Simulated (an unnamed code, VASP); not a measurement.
**Te2Pd (Merenskyite) in two plane-wave programs**

Wanted: the spread between two codes on one cell, functional and k mesh. The cell is taken from a series of VASP runs on this material, whose earlier steps may have relaxed, scaled or displaced it; both programs get it as it stands.

Calculated with the unnamed code; plane waves, with VASP 6.6.1 beside it; zone-centre phonons at LDA and zone-centre phonons at PBE.

## (1) The structure

Symmetry: P-3m1, No. 164, trigonal system. Conventional cell: a = 4.037 Å, b = 4.037 Å, c = 5.126 Å, α = 90.00°, β = 90.00°, γ = 120.00°. Te has 3 Pd at 2.69 Å nearest. Nearest to Pd lie 6 Te at 2.69 Å. Farther neighbours and most contacts between anions are not listed.

Structure file:

```xyz
3
Lattice="4.0365 0.0000 0.0000 -2.0183 3.4957 0.0000 0.0000 0.0000 5.1262" Properties=species:S:1:pos:R:3 pbc="T T T"
Te    2.0183    1.1652    3.7802
Te    0.0000    2.3305    1.3460
Pd    0.0000    0.0000    0.0000
```

## (2) VASP: zone-centre phonons, LDA

Second derivatives magnify differences that forces hide, and they need a tight electronic threshold.

Lines of VASP's logs that name or quote its potential files are left out.

INCAR reads:

```
SYSTEM = Te2Pd
PREC = Accurate
ENCUT = 450
EDIFF = 1E-08
NELM = 100
ISMEAR = 1
SIGMA = 0.15
LREAL = .FALSE.
ALGO = Normal
GGA = CA
NBANDS = 17
LORBIT = 11
LWAVE = .FALSE.
LCHARG = .FALSE.
KPAR = 4
IBRION = 8
ISIF = 2
```

POSCAR reads:

```
Te2Pd
1.0
    4.0365000000      0.0000000000      0.0000000000
   -2.0182500000      3.4957115424      0.0000000000
    0.0000000000      0.0000000000      5.1262000000
Te Pd
2 1
Direct
    0.6666666667      0.3333333333      0.7374262716
    0.3333333333      0.6666666667      0.2625737284
    0.0000000000      0.0000000000      0.0000000000
```

KPOINTS reads:

```
Automatic mesh
0
Gamma
10 10 8
0 0 0
```

PAW data sets: Te and Pd (LDA family, release 64).

Started as:

```sh
> mpirun -np 4 vasp_std
```

Numbers of over 12 decimals in the logs are rounded to 6 here.

What it wrote:

```text
[banner, memory and clock lines left out]
running    4 mpi-ranks, on    1 nodes
 distrk:  each k-point on    1 cores,    4 groups
 distr:  one band on    1 cores,    1 groups

 POSCAR found type information on POSCAR TePd
 POSCAR found :  2 types and       3 ions
 LDA part: xc-table for (Slater(with rela. corr.)+CA(PZ))
 , standard interpolation
 POSCAR, INCAR and KPOINTS ok, starting setup
 FFT: planning ... GRIDC
 FFT: planning ... GRID_SOFT
 FFT: planning ... GRID
 WAVECAR not read
 entering main loop
       N       E                     dE             d eps       ncg     rms          rms(c)
DAV:   1     0.964608880956E+02    0.96461E+02   -0.84568E+03  3196   0.975E+02
DAV:   2    -0.115045418131E+02   -0.10797E+03   -0.10536E+03  3968   0.197E+02
DAV:   3    -0.154697436889E+02   -0.39652E+01   -0.39296E+01  3752   0.395E+01
DAV:   4    -0.155269349461E+02   -0.57191E-01   -0.57167E-01  4431   0.504E+00
DAV:   5    -0.155280001186E+02   -0.10652E-02   -0.10651E-02  3958   0.584E-01    0.117E+01
DAV:   6    -0.153547372933E+02    0.17326E+00   -0.13141E+00  3355   0.114E+01    0.726E+00
DAV:   7    -0.152888531781E+02    0.65884E-01   -0.58784E-01  3320   0.886E+00    0.350E+00
DAV:   8    -0.152416719353E+02    0.47181E-01   -0.15979E-01  3431   0.408E+00    0.808E-01
DAV:   9    -0.152415325781E+02    0.13936E-03   -0.68263E-03  3834   0.559E-01    0.496E-01
DAV:  10    -0.152412209861E+02    0.31159E-03   -0.18057E-03  3538   0.305E-01    0.102E-01
DAV:  11    -0.152411861550E+02    0.34831E-04   -0.19822E-04  3433   0.953E-02    0.398E-02
DAV:  12    -0.152411863753E+02   -0.22022E-06   -0.13034E-05  4039   0.222E-02    0.166E-02
DAV:  13    -0.152411859813E+02    0.39401E-06   -0.42773E-06  3575   0.178E-02    0.967E-03
DAV:  14    -0.152411859375E+02    0.43728E-07   -0.52892E-07  3574   0.702E-03    0.291E-03
DAV:  15    -0.152411859411E+02   -0.35211E-08   -0.41963E-08  3750   0.187E-03
   1 F= -.15241186E+02 E0= -.15240778E+02  d E =-.122346E-02
 Linear response reoptimize wavefunctions to high precision
DAV:   1    -0.152411859389E+02    0.21732E-08   -0.42124E-09  2818   0.646E-04
DAV:   2    -0.152411859389E+02    0.47748E-11   -0.33966E-10  1752   0.127E-04
 Linear response DOF=           4
 Linear response progress:
  Degree of freedom:   1/  4
       N       E                     dE             d eps       ncg     rms          rms(c)
RMM:   1    -0.447790799942E-01   -0.44779E-01    0.32435E-02 33783   0.107E+00
RMM:   2    -0.439798050453E-01    0.79927E-03   -0.14788E-03 21404   0.228E-01    0.810E-02
RMM:   3    -0.438961403898E-01    0.83665E-04   -0.54584E-05 22571   0.473E-02    0.529E-02
RMM:   4    -0.438228125324E-01    0.73328E-04   -0.16390E-05 23602   0.236E-02    0.750E-03
RMM:   5    -0.438216067859E-01    0.12057E-05   -0.47314E-07 23931   0.457E-03    0.425E-03
RMM:   6    -0.438218779996E-01   -0.27121E-06   -0.20947E-07 24136   0.176E-03    0.114E-03
RMM:   7    -0.438215361960E-01    0.34180E-06   -0.11550E-07 24588   0.406E-04    0.495E-04
RMM:   8    -0.438211881809E-01    0.34802E-06    0.51410E-08 24646   0.154E-04    0.806E-05
RMM:   9    -0.438211347667E-01    0.53414E-07   -0.91109E-09 24868   0.918E-05    0.398E-05
RMM:  10    -0.438211190539E-01    0.15713E-07   -0.80583E-09 24945   0.681E-05    0.981E-06
RMM:  11    -0.438211288803E-01   -0.98263E-08   -0.23863E-08 25900   0.557E-05    0.223E-06
 first order change of Fermi-energy  -0.10707E-04
 force on displaced ion       1 direction 1 :  -3.510  -0.001   0.000
 Linear response progress:
  Degree of freedom:   2/  4
       N       E                     dE             d eps       ncg     rms          rms(c)
RMM:   1    -0.559156031792E-01   -0.55916E-01    0.35100E-02  7642   0.106E+00
RMM:   2    -0.541019052071E-01    0.18137E-02   -0.15499E-03  4983   0.237E-01    0.122E-01
RMM:   3    -0.540190284619E-01    0.82877E-04   -0.20026E-04  5305   0.924E-02    0.861E-02
RMM:   4    -0.539351743350E-01    0.83854E-04   -0.72712E-05  5291   0.552E-02    0.560E-02
RMM:   5    -0.538668906042E-01    0.68284E-04   -0.18047E-05  5449   0.259E-02    0.801E-03
RMM:   6    -0.538704570632E-01   -0.35665E-05   -0.76860E-07  5521   0.385E-03    0.526E-03
RMM:   7    -0.538714024159E-01   -0.94535E-06   -0.36250E-07  5533   0.203E-03    0.903E-04
RMM:   8    -0.538705980550E-01    0.80436E-06    0.61576E-08  5587   0.785E-04    0.519E-04
RMM:   9    -0.538702598882E-01    0.33817E-06   -0.10498E-08  5686   0.135E-04    0.828E-05
RMM:  10    -0.538703077499E-01   -0.47862E-07    0.33526E-09  5791   0.748E-05    0.535E-05
RMM:  11    -0.538702772964E-01    0.30453E-07   -0.31249E-08  5779   0.508E-05    0.112E-05
RMM:  12    -0.538702799191E-01   -0.26226E-08   -0.32071E-09  5939   0.401E-05    0.590E-06
 first order change of Fermi-energy   0.53256E+00
 force on displaced ion       1 direction 3 :   0.000  -0.000  -6.161
 Linear response progress:
  Degree of freedom:   3/  4
       N       E                     dE             d eps       ncg     rms          rms(c)
RMM:   1    -0.260941059951E+00   -0.26094E+00   -0.26857E-01 12894   0.338E+00
RMM:   2    -0.256709909134E+00    0.42312E-02   -0.61554E-03 11590   0.493E-01    0.148E-01
RMM:   3    -0.256928526196E+00   -0.21862E-03   -0.14799E-04 12514   0.879E-02    0.905E-02
RMM:   4    -0.257499499228E+00   -0.57097E-03   -0.26572E-04 12877   0.934E-02    0.137E-02
RMM:   5    -0.257435826672E+00    0.63673E-04   -0.65970E-06 13145   0.179E-02    0.779E-03
RMM:   6    -0.257407317856E+00    0.28509E-04   -0.34712E-06 12960   0.102E-02    0.135E-03
RMM:   7    -0.257405991800E+00    0.13261E-05   -0.42418E-07 13249   0.327E-03    0.120E-03
RMM:   8    -0.257398577648E+00    0.74142E-05   -0.27823E-07 13491   0.826E-04    0.589E-04
RMM:   9    -0.257392768256E+00    0.58094E-05   -0.82295E-08 13297   0.997E-04    0.748E-05
RMM:  10    -0.257392903421E+00   -0.13517E-06   -0.11015E-07 13697   0.250E-04    0.348E-05
RMM:  11    -0.257392976922E+00   -0.73501E-07   -0.28395E-08 13728   0.105E-04    0.156E-05
RMM:  12    -0.257393092214E+00   -0.11529E-06   -0.25686E-08 13827   0.937E-05    0.151E-06
RMM:  13    -0.257393091662E+00    0.55187E-09   -0.23766E-08 13757   0.771E-05    0.544E-07
 first order change of Fermi-energy  -0.44225E-04
 force on displaced ion       3 direction 1 :  -9.364   0.000   0.000
 Linear response progress:
  Degree of freedom:   4/  4
       N       E                     dE             d eps       ncg     rms          rms(c)
RMM:   1    -0.268604666701E+00   -0.26860E+00   -0.27251E-01  5451   0.338E+00
RMM:   2    -0.264241929307E+00    0.43627E-02   -0.61976E-03  4805   0.515E-01    0.158E-01
RMM:   3    -0.264353049285E+00   -0.11112E-03   -0.19921E-04  5179   0.996E-02    0.920E-02
RMM:   4    -0.264770159108E+00   -0.41711E-03   -0.34162E-04  5261   0.101E-01    0.162E-02
RMM:   5    -0.264715784408E+00    0.54375E-04   -0.13030E-05  5315   0.234E-02    0.860E-03
RMM:   6    -0.264700651404E+00    0.15133E-04   -0.25215E-06  5363   0.867E-03    0.210E-03
RMM:   7    -0.264700426303E+00    0.22510E-06   -0.61175E-07  5361   0.426E-03    0.122E-03
RMM:   8    -0.264691839293E+00    0.85870E-05   -0.70062E-08  5532   0.105E-03    0.573E-04
RMM:   9    -0.264685851745E+00    0.59875E-05   -0.39362E-08  5478   0.801E-04    0.101E-04
RMM:  10    -0.264685788610E+00    0.63136E-07   -0.18887E-08  5561   0.287E-04    0.313E-05
RMM:  11    -0.264685635693E+00    0.15292E-06    0.11810E-08  5712   0.118E-04    0.117E-05
RMM:  12    -0.264685591827E+00    0.43865E-07   -0.54715E-08  5795   0.104E-04    0.576E-06
RMM:  13    -0.264685629212E+00   -0.37384E-07   -0.40084E-08  5590   0.959E-05    0.126E-06
RMM:  14    -0.264685629226E+00   -0.14128E-10   -0.40291E-08  5265   0.885E-05    0.611E-07
 first order change of Fermi-energy  -0.19975E-03
 force on displaced ion       3 direction 3 :  -0.000   0.000  -8.242
 Linear response finished
```

From OUTCAR (step 2):

```text
ion  position               nearest neighbor table
   1  0.667  0.333  0.737-   3 2.69   3 2.69   3 2.69   2 3.37   2 3.37   2 3.37   2 3.56   2 3.56
                             2 3.56
   2  0.333  0.667  0.263-   3 2.69   3 2.69   3 2.69   1 3.37   1 3.37   1 3.37   1 3.56   1 3.56
                             1 3.56
   3  0.000  0.000  0.000-   1 2.69   2 2.69   1 2.69   2 2.69   1 2.69   2 2.69

  LATTYP: Found a hexagonal cell.
 ALAT       =     4.0365000000
 C/A-ratio  =     1.2699616004

 Subroutine GETGRP returns: Found 12 space group operations
 (whereof 12 operations were pure point group operations)

The static configuration has the point symmetry D_3d.

 Found     94 irreducible k-points:

   k-points           NKPTS =     94   k-points in BZ     NKDIM =     94   number of bands    NBANDS=     17

   dimension x,y,z NGX =    28 NGY =   28 NGZ =   36
   dimension x,y,z NGXF=    56 NGYF=   56 NGZF=   72

   ENCUT  =  450.0 eV  33.07 Ry    5.75 a.u.   6.98  6.98  8.87*2*pi/ulx,y,z

   NELECT =      22.0000    total number of electrons

 k-points in reciprocal lattice and weights: Automatic mesh
   0.00000000  0.00000000  0.00000000       0.001
   0.10000000 -0.00000000  0.00000000       0.007
   0.20000000 -0.00000000  0.00000000       0.007
   0.30000000  0.00000000  0.00000000       0.007
   0.40000000 -0.00000000  0.00000000       0.007
   0.50000000 -0.00000000  0.00000000       0.004
   0.10000000  0.10000000  0.00000000       0.007
   0.20000000  0.10000000  0.00000000       0.015
   0.30000000  0.10000000  0.00000000       0.015
[...]
0.40000000  0.20000000  0.50000000       0.007
   0.30000000  0.30000000  0.50000000       0.007

 average (electrostatic) potential at core
       1 -87.4542       2 -87.4542       3 -73.2894

  Total       -0.8962567     -0.8962567     -0.8354957      0.0000000      0.0000000      0.0000000
  in kB      -19.8521210    -19.8521210    -18.5062627      0.0000000      0.0000000      0.0000000
  external PRESSURE =     -19.4035016 kB  Pullay stress =       0.0000000 kB

  energy-cutoff  :      450.00
  volume of cell :       72.33
      direct lattice vectors                 reciprocal lattice vectors
     4.036500000  0.000000000  0.000000000     0.247739378  0.143032397  0.000000000
    -2.018250000  3.495711542  0.000000000     0.000000000  0.286064793  0.000000000
     0.000000000  0.000000000  5.126200000     0.000000000  0.000000000  0.195076275

 POSITION                                       TOTAL-FORCE (eV/Angst)
 -----------------------------------------------------------------------------------
      2.01825      1.16524      3.78019        -0.000000      0.000000      0.001910
     -0.00000      2.33047      1.34601         0.000000     -0.000000     -0.001910
      0.00000      0.00000      0.00000         0.000000      0.000000      0.000000
 -----------------------------------------------------------------------------------
    total drift:                                0.000000      0.000000     -0.000000

 Eigenvectors and eigenvalues of the dynamical matrix
 ----------------------------------------------------

   1 f  =    5.520758 THz    34.687945 2PiTHz  184.152664 cm-1    22.832010 meV
             X         Y         Z           dx          dy          dz
      2.018250  1.165237  3.780195    -0.000000    0.383703   -0.000000
     -0.000000  2.330474  1.346005    -0.000000    0.383703   -0.000000
      0.000000  0.000000  0.000000     0.000000   -0.839966    0.000000

   2 f  =    5.520758 THz    34.687945 2PiTHz  184.152664 cm-1    22.832010 meV
             X         Y         Z           dx          dy          dz
      2.018250  1.165237  3.780195     0.383703    0.000000   -0.000000
     -0.000000  2.330474  1.346005     0.383703    0.000000    0.000000
      0.000000  0.000000  0.000000    -0.839966   -0.000000    0.000000

   3 f  =    5.180127 THz    32.547699 2PiTHz  172.790444 cm-1    21.423275 meV
             X         Y         Z           dx          dy          dz
      2.018250  1.165237  3.780195    -0.000000   -0.000000   -0.383828
     -0.000000  2.330474  1.346005    -0.000000   -0.000000   -0.383828
      0.000000  0.000000  0.000000     0.000000    0.000000    0.839852

   4 f  =    3.961824 THz    24.892877 2PiTHz  132.152240 cm-1    16.384782 meV
             X         Y         Z           dx          dy          dz
      2.018250  1.165237  3.780195     0.000000   -0.000000    0.707107
     -0.000000  2.330474  1.346005     0.000000   -0.000000   -0.707107
      0.000000  0.000000  0.000000    -0.000000    0.000000    0.000000

   5 f  =    2.114852 THz    13.288005 2PiTHz   70.543860 cm-1     8.746320 meV
             X         Y         Z           dx          dy          dz
      2.018250  1.165237  3.780195    -0.000021   -0.707107   -0.000000
     -0.000000  2.330474  1.346005     0.000021    0.707107    0.000000
      0.000000  0.000000  0.000000     0.000000   -0.000000    0.000000

   6 f  =    2.114852 THz    13.288005 2PiTHz   70.543860 cm-1     8.746320 meV
             X         Y         Z           dx          dy          dz
      2.018250  1.165237  3.780195     0.707107   -0.000021    0.000000
     -0.000000  2.330474  1.346005    -0.707107    0.000021   -0.000000
      0.000000  0.000000  0.000000    -0.000000    0.000000    0.000000

   7 f/i=    0.001029 THz     0.006463 2PiTHz    0.034311 cm-1     0.004254 meV
             X         Y         Z           dx          dy          dz
      2.018250  1.165237  3.780195     0.190909    0.562428    0.000000
     -0.000000  2.330474  1.346005     0.190909    0.562428    0.000000
      0.000000  0.000000  0.000000     0.174417    0.513844    0.000000

   8 f/i=    0.001029 THz     0.006463 2PiTHz    0.034311 cm-1     0.004254 meV
             X         Y         Z           dx          dy          dz
      2.018250  1.165237  3.780195    -0.562428    0.190909    0.000000
     -0.000000  2.330474  1.346005    -0.562428    0.190909   -0.000000
      0.000000  0.000000  0.000000    -0.513844    0.174417    0.000000

   9 f/i=    0.002055 THz     0.012909 2PiTHz    0.068534 cm-1     0.008497 meV
             X         Y         Z           dx          dy          dz
      2.018250  1.165237  3.780195    -0.000000   -0.000000   -0.593865
     -0.000000  2.330474  1.346005    -0.000000   -0.000000   -0.593865
      0.000000  0.000000  0.000000     0.000000    0.000000   -0.542815

 ELASTIC MODULI CONTR FROM IONIC RELAXATION (kBar)
 Direction    XX          YY          ZZ          XY          YZ          ZX
 --------------------------------------------------------------------------------
 XX        -485.9674    -90.6878   -288.8454     -0.0000    306.7890      0.0000
 YY         -90.6878   -485.9674   -288.8454     -0.0000   -306.7890      0.0000
 ZZ        -288.8454   -288.8454   -289.3641     -0.0000     -0.0000      0.0000
 XY          -0.0000     -0.0000     -0.0000   -197.6398      0.0000    229.6680
 YZ         306.7890   -306.7890     -0.0000      0.0000   -476.2175     -0.0000
 ZX           0.0000      0.0000      0.0000    229.6680     -0.0000   -266.8866
 --------------------------------------------------------------------------------
```

Energies printed during the response cycles are not total energies of the cell.

[end of part 1 of 2]

[Lines on the potential files, build, host, timing and source positions are cut from VASP's logs without a mark.]

[Logs are printed without paths, hosts, clocks, repeated set-up lines and the standing remarks that a program may print on its own settings, such as how far it seeks lower states.]

[Hosts, paths, dates, database ids (printed as entryN), source tags and the programs' standing remarks are cut or masked in the printed files.]
